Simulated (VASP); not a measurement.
# EuFe2P2 (I4/mmm) in VASP: single point with PBEsol+U

Aim: the single point of EuFe2P2 with PBEsol+U.

Program: VASP 6.6.1. These are calculated values, not measurements. Logs are shortened: lines on timing, memory, paths and dates and some standing lists are left out, and cuts for length are marked.

### 1 The cell of the first run

The structure is tetragonal, space group I4/mmm (No. 139). The conventional cell has a = 3.776 Å, b = 3.776 Å, c = 10.802 Å, α = 90.00°, β = 90.00°, γ = 90.00°. Within 4.1 Å of Eu (site symmetry 4/mmm) lie 10 P at 3.13 to 3.77 Å and 8 Fe at 3.30 Å and 4 Eu at 3.78 Å. Fe (site symmetry -4m2) has 4 P at 2.17 Å and 4 Fe at 2.67 Å within 2.9 Å. P (site symmetry 4mm) has 4 Fe at 2.17 Å within 2.9 Å.

### 2 Single point, PBEsol+U, collinear spin, ferrimagnetic start

Input file INCAR:

```
SYSTEM = EuFe2P2
ALGO = Normal
EDIFF = 1E-6
ENCUT = 520
GGA = PS
ISIF = 2
ISMEAR = -1
ISPIN = 2
KPAR = 4
LASPH = .True.
LCHARG = .True.
LDAU = .True.
LDAUJ = 0 0 0
LDAUL = 3 -1 -1
LDAUPRINT = 1
LDAUTYPE = 2
LDAUU = 6 0 0
LMAXMIX = 6
LORBIT = 11
LREAL = .False.
LVHAR = .True.
LWAVE = .False.
MAGMOM = 7 2.8 -2.8 0 0
NBANDS = 34
NELM = 150
PREC = Accurate
SIGMA = 0.1
```

Input file KPOINTS:

```
k-points
0
Gamma
  14 14 14
  0 0 0
```

Input file POSCAR:

```
EuFe2P2
1.0
   -1.8879861626      1.8879861626      5.4011464988
    1.8879861626     -1.8879861626      5.4011464988
    1.8879861626      1.8879861626     -5.4011464988
Eu Fe P
1 2 2
Direct
    0.0000000000      0.0000000000      0.0000000000
    0.7500000000      0.2500000000      0.5000000000
    0.2500000000      0.7500000000      0.5000000000
    0.6506911700      0.6506911700      0.0000000000
    0.3493088300      0.3493088300      0.0000000000
```

Potentials or basis: VASP PAW PBE potentials, release 64 (Eu, Fe, P).

Run with:

```bash
$ cat potpaw_PBE.64/Eu/POTCAR potpaw_PBE.64/Fe/POTCAR potpaw_PBE.64/P/POTCAR > POTCAR
$ mpirun -np 4 vasp_std > vasp.out
```

OUTCAR:

```text
SYSTEM = EuFe2P2
   EDIFF = 1E-6
   ENCUT = 520
   GGA = PS
   ISIF = 2
   ISMEAR = -1
   ISPIN = 2
   LASPH = .True.
   LORBIT = 11
   LREAL = .False.
   NELM = 150
   PREC = Accurate

 ion  position               nearest neighbor table
   1  0.000  0.000  0.000-   5 3.13   4 3.13   4 3.13   5 3.13   4 3.13   5 3.13   5 3.13   4 3.13
                             2 3.30   3 3.30   2 3.30   3 3.30   2 3.30   2 3.30   3 3.30   3 3.30
   2  0.750  0.250  0.500-   5 2.17   4 2.17   5 2.17   4 2.17   3 2.67   3 2.67   3 2.67   3 2.67
                             1 3.30   1 3.30   1 3.30   1 3.30
   3  0.250  0.750  0.500-   5 2.17   4 2.17   5 2.17   4 2.17   2 2.67   2 2.67   2 2.67   2 2.67
                             1 3.30   1 3.30   1 3.30   1 3.30
   4  0.651  0.651  0.000-   3 2.17   2 2.17   2 2.17   3 2.17   1 3.13   1 3.13   1 3.13   1 3.13

   5  0.349  0.349  0.000-   2 2.17   3 2.17   3 2.17   2 2.17   1 3.13   1 3.13   1 3.13   1 3.13

  LATTYP: Found a body centered tetragonal cell.
 ALAT       =     3.7759723252
 C/A-ratio  =     2.8607977144

  Lattice vectors:

 A1 = (  -1.8879861626,   1.8879861626,   5.4011464988)
 A2 = (   1.8879861626,  -1.8879861626,   5.4011464988)
 A3 = (   1.8879861626,   1.8879861626,  -5.4011464988)

Analysis of symmetry for initial positions (statically):
=====================================================================
 Subroutine PRICEL returns:
 Original cell was already a primitive cell.

 Routine SETGRP: Setting up the symmetry group for a
 body centered tetragonal supercell.

 Subroutine GETGRP returns: Found 16 space group operations
 (whereof 16 operations were pure point group operations)
 out of a pool of 16 trial point group operations.

The static configuration has the point symmetry D_4h.

Analysis of symmetry for dynamics (positions and initial velocities):
=====================================================================
 Subroutine PRICEL returns:
 Original cell was already a primitive cell.

 Routine SETGRP: Setting up the symmetry group for a
 body centered tetragonal supercell.

 Subroutine GETGRP returns: Found 16 space group operations
 (whereof 16 operations were pure point group operations)
 out of a pool of 16 trial point group operations.

The dynamic configuration has the point symmetry D_4h.

Analysis of structural, dynamic, and magnetic symmetry:
=====================================================================
 Subroutine PRICEL returns:
 Original cell was already a primitive cell.

 Routine SETGRP: Setting up the symmetry group for a
 body centered tetragonal supercell.

 Subroutine GETGRP returns: Found  8 space group operations
 (whereof  8 operations were pure point group operations)
 out of a pool of 16 trial point group operations.

The overall configuration has the point symmetry D_2d.
[... 148 lines left out ...]

 onsite density matrix

spin component  1

  0.9682 -0.0000  0.0036  0.0000  0.0000  0.0000  0.0000
 -0.0000  0.9482 -0.0000 -0.0000 -0.0000 -0.0000  0.0000
  0.0036 -0.0000  0.9664 -0.0000  0.0000  0.0000  0.0000
  0.0000 -0.0000 -0.0000  0.9746  0.0000 -0.0000 -0.0000
  0.0000 -0.0000  0.0000  0.0000  0.9664  0.0000 -0.0036
  0.0000 -0.0000  0.0000 -0.0000  0.0000  0.9628  0.0000
  0.0000  0.0000  0.0000 -0.0000 -0.0036  0.0000  0.9682

spin component  2

  0.0011  0.0000 -0.0003 -0.0000 -0.0000 -0.0000 -0.0000
  0.0000  0.0028 -0.0000  0.0000  0.0000 -0.0000 -0.0000
 -0.0003 -0.0000  0.0017 -0.0000  0.0000 -0.0000 -0.0000
 -0.0000  0.0000 -0.0000  0.0017 -0.0000  0.0000  0.0000
 -0.0000  0.0000  0.0000 -0.0000  0.0017 -0.0000  0.0003
 -0.0000 -0.0000 -0.0000  0.0000 -0.0000  0.0017 -0.0000
 -0.0000 -0.0000 -0.0000  0.0000  0.0003 -0.0000  0.0011

 occupancies and eigenvectors

  o =  0.0010  v =  0.0000  0.0000  0.0000  0.0000  0.0000  0.0000  0.0000 -0.0000 -0.0000 -0.0000 -0.0000  0.3603  0.0000 -0.9328      0.0000  0.0000  0.0000  0.0000  0.0000  0.0000  0.0000  0.0000  0.0000  0.0000  0.0000  0.0000  0.0000  0.0000
  o =  0.0010  v =  0.0000  0.0000  0.0000  0.0000  0.0000  0.0000  0.0000  0.9328 -0.0000  0.3603  0.0000  0.0000  0.0000 -0.0000      0.0000  0.0000  0.0000  0.0000  0.0000  0.0000  0.0000  0.0000  0.0000  0.0000  0.0000  0.0000  0.0000  0.0000
  o =  0.0017  v =  0.0000  0.0000  0.0000  0.0000  0.0000  0.0000  0.0000 -0.0000 -0.0000  0.0000 -0.0000  0.0000  1.0000  0.0000      0.0000  0.0000  0.0000  0.0000  0.0000  0.0000  0.0000  0.0000  0.0000  0.0000  0.0000  0.0000  0.0000  0.0000
  o =  0.0017  v =  0.0000  0.0000  0.0000  0.0000  0.0000  0.0000  0.0000  0.0000 -0.0000 -0.0000 -1.0000  0.0000 -0.0000  0.0000      0.0000  0.0000  0.0000  0.0000  0.0000  0.0000  0.0000  0.0000  0.0000  0.0000  0.0000  0.0000  0.0000  0.0000
  o =  0.0018  v =  0.0000  0.0000  0.0000  0.0000  0.0000  0.0000  0.0000 -0.3603 -0.0000  0.9328 -0.0000  0.0000 -0.0000  0.0000      0.0000  0.0000  0.0000  0.0000  0.0000  0.0000  0.0000  0.0000  0.0000  0.0000  0.0000  0.0000  0.0000  0.0000
  o =  0.0018  v =  0.0000  0.0000  0.0000  0.0000  0.0000  0.0000  0.0000  0.0000 -0.0000 -0.0000  0.0000  0.9328 -0.0000  0.3603      0.0000  0.0000  0.0000  0.0000  0.0000  0.0000  0.0000  0.0000  0.0000  0.0000  0.0000  0.0000  0.0000  0.0000
  o =  0.0028  v =  0.0000  0.0000  0.0000  0.0000  0.0000  0.0000  0.0000  0.0000  1.0000  0.0000 -0.0000  0.0000  0.0000  0.0000      0.0000  0.0000  0.0000  0.0000  0.0000  0.0000  0.0000  0.0000  0.0000  0.0000  0.0000  0.0000  0.0000  0.0000
  o =  0.9482  v =  0.0000  1.0000 -0.0000 -0.0000  0.0000  0.0000  0.0000  0.0000  0.0000  0.0000  0.0000  0.0000  0.0000  0.0000      0.0000  0.0000  0.0000  0.0000  0.0000  0.0000  0.0000  0.0000  0.0000  0.0000  0.0000  0.0000  0.0000  0.0000
  o =  0.9628  v =  0.0000 -0.0000 -0.0000  0.0000 -0.0000  1.0000 -0.0000  0.0000  0.0000  0.0000  0.0000  0.0000  0.0000  0.0000      0.0000  0.0000  0.0000  0.0000  0.0000  0.0000  0.0000  0.0000  0.0000  0.0000  0.0000  0.0000  0.0000  0.0000
  o =  0.9636  v =  0.6154  0.0000 -0.7882 -0.0000 -0.0000 -0.0000 -0.0000  0.0000  0.0000  0.0000  0.0000  0.0000  0.0000  0.0000      0.0000  0.0000  0.0000  0.0000  0.0000  0.0000  0.0000  0.0000  0.0000  0.0000  0.0000  0.0000  0.0000  0.0000
  o =  0.9636  v =  0.0000  0.0000  0.0000 -0.0000 -0.7882 -0.0000 -0.6154  0.0000  0.0000  0.0000  0.0000  0.0000  0.0000  0.0000      0.0000  0.0000  0.0000  0.0000  0.0000  0.0000  0.0000  0.0000  0.0000  0.0000  0.0000  0.0000  0.0000  0.0000
  o =  0.9710  v = -0.7882  0.0000 -0.6154 -0.0000 -0.0000 -0.0000 -0.0000  0.0000  0.0000  0.0000  0.0000  0.0000  0.0000  0.0000      0.0000  0.0000  0.0000  0.0000  0.0000  0.0000  0.0000  0.0000  0.0000  0.0000  0.0000  0.0000  0.0000  0.0000
  o =  0.9710  v =  0.0000  0.0000  0.0000 -0.0000 -0.6154 -0.0000  0.7882  0.0000  0.0000  0.0000  0.0000  0.0000  0.0000  0.0000      0.0000  0.0000  0.0000  0.0000  0.0000  0.0000  0.0000  0.0000  0.0000  0.0000  0.0000  0.0000  0.0000  0.0000
  o =  0.9746  v =  0.0000  0.0000 -0.0000  1.0000 -0.0000 -0.0000  0.0000  0.0000  0.0000  0.0000  0.0000  0.0000  0.0000  0.0000      0.0000  0.0000  0.0000  0.0000  0.0000  0.0000  0.0000  0.0000  0.0000  0.0000  0.0000  0.0000  0.0000  0.0000

 number of electron      43.0000002 magnetization       6.9514018

 Free energy of the ion-electron system (eV)
  ---------------------------------------------------
  ext. energy  EPLUGINS =         0.00000000
  ---------------------------------------------------
  free energy    TOTEN  =       -45.14773208 eV

  energy without entropy =      -45.06170624  energy(sigma->0) =      -45.10471916

 E-fermi :   6.4373     XC(G=0): -11.7768

 val. band max:        6.4361914359   @ k =   0.4286   0.2143   0.0714
 cond. band min:       6.4375104125   @ k =  -0.3571   0.3571   0.0000
 fundamental gap:      0.0013189766
 Fermi energy:         6.4372967867

 spin component 1

 k-point     1 :       0.0000    0.0000    0.0000
  band No.  band energies     occupation
      1     -33.5875      1.00000
      2     -12.5845      1.00000
      3     -12.4461      1.00000
      4     -12.4461      1.00000
      5      -6.4394      1.00000
      6      -3.9009      1.00000
[... 1721 lines left out ...]
     32      15.0085      0.00000
     33      15.3824      0.00000

 [... further k-points ...]

 [bands above 33 left out]

------------------------ aborting loop because EDIFF is reached ----------------------------------------

  FORCE on cell =-STRESS in cart. coord.  units (eV):
  Direction    XX          YY          ZZ          XY          YZ          ZX
  --------------------------------------------------------------------------------------
  -------------------------------------------------------------------------------------
  Total       -0.2414979     -0.2414979     -0.2450737      0.0000000     -0.0000000      0.0000000
  in kB       -5.0243552     -5.0243552     -5.0987496      0.0000000     -0.0000000      0.0000000
  external PRESSURE =      -5.0491533 kB  Pullay stress =       0.0000000 kB

 VOLUME and BASIS-vectors are now :
 -----------------------------------------------------------------------------
  energy-cutoff  :      520.00
  volume of cell :       77.01
      direct lattice vectors                 reciprocal lattice vectors
    -1.887986163  1.887986163  5.401146499     0.000000000  0.264832449  0.092572938
     1.887986163 -1.887986163  5.401146499     0.264832449  0.000000000  0.092572938
     1.887986163  1.887986163 -5.401146499     0.264832449  0.264832449  0.000000000

 POSITION                                       TOTAL-FORCE (eV/Angst)
 -----------------------------------------------------------------------------------
      0.00000      0.00000      0.00000         0.000000      0.000000      0.000000
     -0.00000      1.88799      2.70057         0.000000      0.000000     -0.000000
      1.88799     -0.00000      2.70057         0.000000      0.000000      0.000000
      0.00000      0.00000      7.02896        -0.000000     -0.000000     -0.234440
      0.00000      0.00000      3.77334        -0.000000     -0.000000      0.234440
 -----------------------------------------------------------------------------------
    total drift:                               -0.000000      0.000000      0.000000

  FREE ENERGIE OF THE ION-ELECTRON SYSTEM (eV)
  ---------------------------------------------------
  free  energy   TOTEN  =       -45.1477320803 eV

  energy  without entropy=      -45.0617062429  energy(sigma->0) =      -45.10471916

 total charge

# of ion       s       p       d       f       tot
--------------------------------------------------
    1        2.027   5.742   0.350   6.759  14.878
    2        0.469   0.643   6.620   0.000   7.732
    3        0.469   0.643   6.620   0.000   7.731
    4        1.023   1.495   0.000   0.000   2.518
    5        1.023   1.495   0.000   0.000   2.518
--------------------------------------------------
tot          5.011  10.017  13.590   6.759  35.377

 magnetization (x)

# of ion       s       p       d       f       tot
--------------------------------------------------
    1       -0.011  -0.098   0.074   6.736   6.701
    2       -0.003   0.002  -0.045   0.000  -0.046
    3       -0.003   0.002  -0.040   0.000  -0.041
    4       -0.006  -0.017   0.000   0.000  -0.023
    5       -0.006  -0.017   0.000   0.000  -0.023
--------------------------------------------------
tot         -0.029  -0.127  -0.011   6.736   6.568
```

Run time: 20 min. Hardware: 4 MPI ranks of Intel Xeon Platinum 8488C (Sapphire Rapids), shared host; peak memory 1.2 GiB.

Results:

- Free energy: -45.1477 eV
- Pressure: -0.5 GPa
- Largest force: 0.234 eV/Å
- Net moment: 6.95 μB per cell
- Site moments: Eu +6.70; Fe -0.05, -0.04; P -0.02 μB
- Valence electrons inside the program's atomic spheres: Eu 14.88; Fe 7.73; P 2.52

Forces on the atoms (eV/Å):
```
Eu   0.000  0.000  0.000
Fe   0.000  0.000  0.000
Fe   0.000  0.000  0.000
P    0.000  0.000 -0.234
P    0.000  0.000  0.234
```

Eigenvalues of the final occupation matrices:
| site | spin | trace | eigenvalues |
| --- | --- | --- | --- |
| site 1 f | 1 | 6.75 | 0.95 0.96 0.96 0.96 0.97 0.97 0.97 |
| site 1 f | 2 | 0.01 | 0.00 0.00 0.00 0.00 0.00 0.00 0.00 |

Caveat: the PAW data sets were made with another functional, which shifts forces and pressure a little; spin-orbit coupling is left out, which moves the levels of the heavy elements.
